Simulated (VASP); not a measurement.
# SnAu (P6_3/mmc) in VASP: further runs, part 2 of 2

VASP 6.6.1. The steps go on from the part before.

## (3) Single point, r2SCAN

This run uses another cell than the first one, of 22.07 Å³/atom.

Input file POSCAR:

```
SnAu
1.0
    4.2985846143      0.0000000029      0.0000000000
   -2.1492923096      3.7226834748      0.0000000000
    0.0000000000      0.0000000000      5.5164475800
Sn Au
2 2
Direct
    0.3333333333      0.6666666667      0.2500000000
    0.6666666667      0.3333333333      0.7500000000
    0.0000000000      0.0000000000      0.0000000000
    0.0000000000      0.0000000000      0.5000000000
```

Input file INCAR.step1:

```
PREC = Accurate
ENCUT = 520
ISMEAR = -1
SIGMA = 0.1
LREAL = F
LASPH = T
NELM = 80
NBANDS = 33
GGA = PE
ALGO = Normal
EDIFF = 1E-4
LWAVE = T
LCHARG = F
```

Input file INCAR.step2:

```
PREC = Accurate
ENCUT = 520
EDIFF = 1E-6
ISMEAR = -1
SIGMA = 0.1
LREAL = F
LASPH = T
NELM = 80
ALGO = Normal
ISIF = 2
LWAVE = F
LCHARG = F
METAGGA = R2SCAN
LMIXTAU = T
NBANDS = 33
ISTART = 1
```

Input file KPOINTS:

```
regular mesh
0
Gamma
  9 9 6
```

Potentials or basis: VASP PAW PBE potentials, release 64 (Sn_d, Au).

Launch:

```
cat potpaw_PBE.64/Sn_d/POTCAR potpaw_PBE.64/Au/POTCAR > POTCAR
cp INCAR.step1 INCAR
mpirun -np 1 vasp_std > vasp.out
cp INCAR.step2 INCAR
mpirun -np 1 vasp_std > vasp.out
```

OUTCAR:

```text
PREC = Accurate
   ENCUT = 520
   EDIFF = 1E-6
   ISMEAR = -1
   LREAL = F
   LASPH = T
   NELM = 80
   ISIF = 2
   METAGGA = R2SCAN
   ISTART = 1

 ion  position               nearest neighbor table
   1  0.333  0.667  0.250-   3 2.84   4 2.84   3 2.84   4 2.84   3 2.84   4 2.84   2 3.71   2 3.71
                             2 3.71   2 3.71   2 3.71   2 3.71
   2  0.667  0.333  0.750-   3 2.84   4 2.84   3 2.84   4 2.84   3 2.84   4 2.84   1 3.71   1 3.71
                             1 3.71   1 3.71   1 3.71   1 3.71
[... 1071 lines left out ...]
  --------------------------------------------------------------------------------------
  -------------------------------------------------------------------------------------
  Total        2.1382347      2.1382347      2.4045457      0.0000000      0.0000000      0.0000000
  in kB       38.8083218     38.8083218     43.6417872      0.0000000      0.0000000      0.0000000
  external PRESSURE =      40.4194769 kB  Pullay stress =       0.0000000 kB

 VOLUME and BASIS-vectors are now :
 -----------------------------------------------------------------------------
  energy-cutoff  :      520.00
  volume of cell :       88.28
      direct lattice vectors                 reciprocal lattice vectors
     4.298584614  0.000000003  0.000000000     0.232634713  0.134311715  0.000000000
    -2.149292310  3.722683475  0.000000000    -0.000000000  0.268623429  0.000000000
     0.000000000  0.000000000  5.516447580     0.000000000  0.000000000  0.181276081

 POSITION                                       TOTAL-FORCE (eV/Angst)
 -----------------------------------------------------------------------------------
     -0.00000      2.48179      1.37911         0.000000     -0.000000      0.000000
      2.14929      1.24089      4.13734        -0.000000      0.000000      0.000000
      0.00000      0.00000      0.00000         0.000000      0.000000      0.000000
      0.00000      0.00000      2.75822         0.000000      0.000000      0.000000
 -----------------------------------------------------------------------------------
    total drift:                               -0.000000      0.000000     -0.000000

  FREE ENERGIE OF THE ION-ELECTRON SYSTEM (eV)
  ---------------------------------------------------
  free  energy   TOTEN  =      -151.1979461932 eV

  energy  without entropy=     -151.1640208462  energy(sigma->0) =     -151.18098352
```

OUTCAR.step1:

```text
PREC = Accurate
   ENCUT = 520
   ISMEAR = -1
   LREAL = F
   LASPH = T
[... 1097 lines left out ...]
     -0.00000      2.48179      1.37911        -0.000000      0.000000      0.000000
      2.14929      1.24089      4.13734         0.000000     -0.000000      0.000000
      0.00000      0.00000      0.00000        -0.000000      0.000000      0.000000
      0.00000      0.00000      2.75822        -0.000000      0.000000      0.000000
 -----------------------------------------------------------------------------------
    total drift:                               -0.000000      0.000000     -0.000000

  FREE ENERGIE OF THE ION-ELECTRON SYSTEM (eV)
  ---------------------------------------------------
  free  energy   TOTEN  =       -14.7546720445 eV

  energy  without entropy=      -14.7160521957  energy(sigma->0) =      -14.73536212
```

It took 8.3 min on 1 thread of Oxide Virtual Turin-like, shared host; peak memory 0.25 GiB.

Results:

```yaml
Free_energy: -151.1979 eV
Pressure: 4.0 GPa
Band_gap_on_the_k_mesh: zero (bands 25 and 26 overlap by 5.17 eV)
```

Stress tensor (GPa, compression positive):
```
3.88 0.00 0.00
0.00 3.88 0.00
0.00 0.00 4.36
```

Caveat: the cell stands under pressure; the PAW data sets were made with another functional, which shifts forces and pressure a little; spin-orbit coupling is left out, which moves the levels of the heavy elements.

## (4) Single point, r2SCAN

This run uses another cell than the first one, of 22.53 Å³/atom.

Input file POSCAR:

```
SnAu
1.0
    4.3282309630      0.0000000000      0.0000000000
   -2.1641154815      3.7483579674      0.0000000000
    0.0000000000      0.0000000000      5.5544932400
Sn Au
2 2
Direct
    0.3333333333      0.6666666667      0.2500000000
    0.6666666667      0.3333333333      0.7500000000
    0.0000000000      0.0000000000      0.0000000000
    0.0000000000      0.0000000000      0.5000000000
```

Input file INCAR.step1:

```
PREC = Accurate ; ENCUT = 520
ISMEAR = -1 ; SIGMA = 0.1
LREAL = F ; LASPH = T
NELM = 100 ; NBANDS = 33
GGA = PE ; ALGO = Normal
EDIFF = 1E-4 ; LWAVE = T
LCHARG = F
```

Input file INCAR.step2:

```
PREC = Accurate ; ENCUT = 520
EDIFF = 1E-6 ; ISMEAR = -1
SIGMA = 0.1 ; LREAL = F
LASPH = T ; NELM = 100
ALGO = Normal ; ISIF = 2
LWAVE = F ; LCHARG = F
METAGGA = R2SCAN ; LMIXTAU = T
NBANDS = 33 ; ISTART = 1
```

KPOINTS is that of step 3.

Launch:

```
cat potpaw_PBE.64/Sn_d/POTCAR potpaw_PBE.64/Au/POTCAR > POTCAR
cp INCAR.step1 INCAR
mpirun -np 1 vasp_std > vasp.out
cp INCAR.step2 INCAR
mpirun -np 1 vasp_std > vasp.out
```

Wall time 8.8 min (1 thread of Oxide Virtual Turin-like, shared host); peak memory 0.25 GiB.

Results (log left out):

```
Free energy            : -151.2328 eV
Pressure               : 1.9 GPa
Band gap on the k mesh : zero (bands 25 and 26 overlap by 5.06 eV)
```

Stress tensor (GPa, compression positive):
```
1.83 0.00 0.00
0.00 1.83 0.00
0.00 0.00 2.08
```

Levels at points of the mesh, in eV from the Fermi level:
| k point | band 23 | band 24 | band 25 | band 26 | band 27 | band 28 |
| --- | --- | --- | --- | --- | --- | --- |
| (0.00, 0.00, 0.00) | -1.04 | 0.89 | 0.89 | 3.22 | 3.31 | 3.49 |
| (0.00, 0.00, 0.50) | 0.19 | 0.19 | 2.66 | 2.66 | 2.66 | 2.66 |

Caveat: the PAW data sets were made with another functional, which shifts forces and pressure a little; spin-orbit coupling is left out, which moves the levels of the heavy elements.

## (5) Single point, r2SCAN

This run uses another cell than the first one, of 22.99 Å³/atom.

Input file POSCAR:

```
SnAu
1.0
    4.3574766521      0.0000000000      0.0000000000
   -2.1787383260      3.7736854771      0.0000000000
    0.0000000000      0.0000000000      5.5920247416
Sn Au
2 2
Direct
    0.3333333333      0.6666666667      0.2500000000
    0.6666666667      0.3333333333      0.7500000000
    0.0000000000      0.0000000000      0.0000000000
    0.0000000000      0.0000000000      0.5000000000
```

Input file INCAR.step1:

```
SYSTEM = SnAu
PREC = Accurate
ENCUT = 520
ISMEAR = -1
SIGMA = 0.1
LREAL = .False.
LASPH = .True.
NELM = 100
NBANDS = 33
GGA = PE
ALGO = Normal
EDIFF = 1E-4
LWAVE = .True.
LCHARG = .False.
```

Input file INCAR.step2:

```
SYSTEM = SnAu
PREC = Accurate
ENCUT = 520
EDIFF = 1E-6
ISMEAR = -1
SIGMA = 0.1
LREAL = .False.
LASPH = .True.
NELM = 100
ALGO = Normal
ISIF = 2
LWAVE = .False.
LCHARG = .True.
METAGGA = R2SCAN
LMIXTAU = .True.
LELF = .True.
LVHAR = .True.
NBANDS = 33
ISTART = 1
```

Input file KPOINTS:

```
Automatic mesh
0
Gamma
  9 9 6
  0 0 0
```

Launch:

```
cat potpaw_PBE.64/Sn_d/POTCAR potpaw_PBE.64/Au/POTCAR > POTCAR
cp INCAR.step1 INCAR
mpirun -np 1 vasp_std > vasp.out
cp INCAR.step2 INCAR
mpirun -np 1 vasp_std > vasp.out
```

Wall time 9.8 min (1 thread of Oxide Virtual Turin-like, shared host); peak memory 0.26 GiB.

It converged, with:

| Item | Value |
| --- | --- |
| Free energy | -151.2448 eV |
| Pressure | 0.1 GPa |
| Band gap on the k mesh | zero (bands 25 and 26 overlap by 4.95 eV) |

Levels at points of the mesh, in eV from the Fermi level:
```csv
k point,band 22,band 23,band 24,band 25,band 26,band 27,band 28,band 29
"(0.00, 0.00, 0.00)",-3.99,-1.05,0.90,0.90,3.15,3.21,3.43,3.43
"(0.00, 0.00, 0.50)",-5.03,0.13,0.13,2.62,2.62,2.62,2.62,4.85
```

Caveat: the PAW data sets were made with another functional, which shifts forces and pressure a little; spin-orbit coupling is left out, which moves the levels of the heavy elements.

## (6) Overview

| cell | gap on the mesh (eV) | pressure (GPa) |
| --- | --- | --- |
| a = 4.269, b = 4.269, c = 5.478 Å, angles 90.0, 90.0, 120.0°, 4 atoms | none | 6.5 |
| a = 4.299, b = 4.299, c = 5.516 Å, angles 90.0, 90.0, 120.0°, 4 atoms | none | 4.0 |
| a = 4.328, b = 4.328, c = 5.554 Å, angles 90.0, 90.0, 120.0°, 4 atoms | none | 1.9 |
| a = 4.357, b = 4.357, c = 5.592 Å, angles 90.0, 90.0, 120.0°, 4 atoms | none | 0.1 |

Alike in all rows: task single point; level r2SCAN; potentials or basis VASP PAW PBE potentials, release 64 (Sn_d, Au); no spin polarisation; k mesh 9 × 9 × 6; cutoff (eV) 520; smearing fermi-dirac 0.1 eV.

Caveats: the PAW data sets were made with another functional, which shifts forces and pressure a little; spin-orbit coupling is left out, which moves the levels of the heavy elements; the cell stands under pressure (at least some runs).

Absolute energies hang on the potentials; compare differences alone.
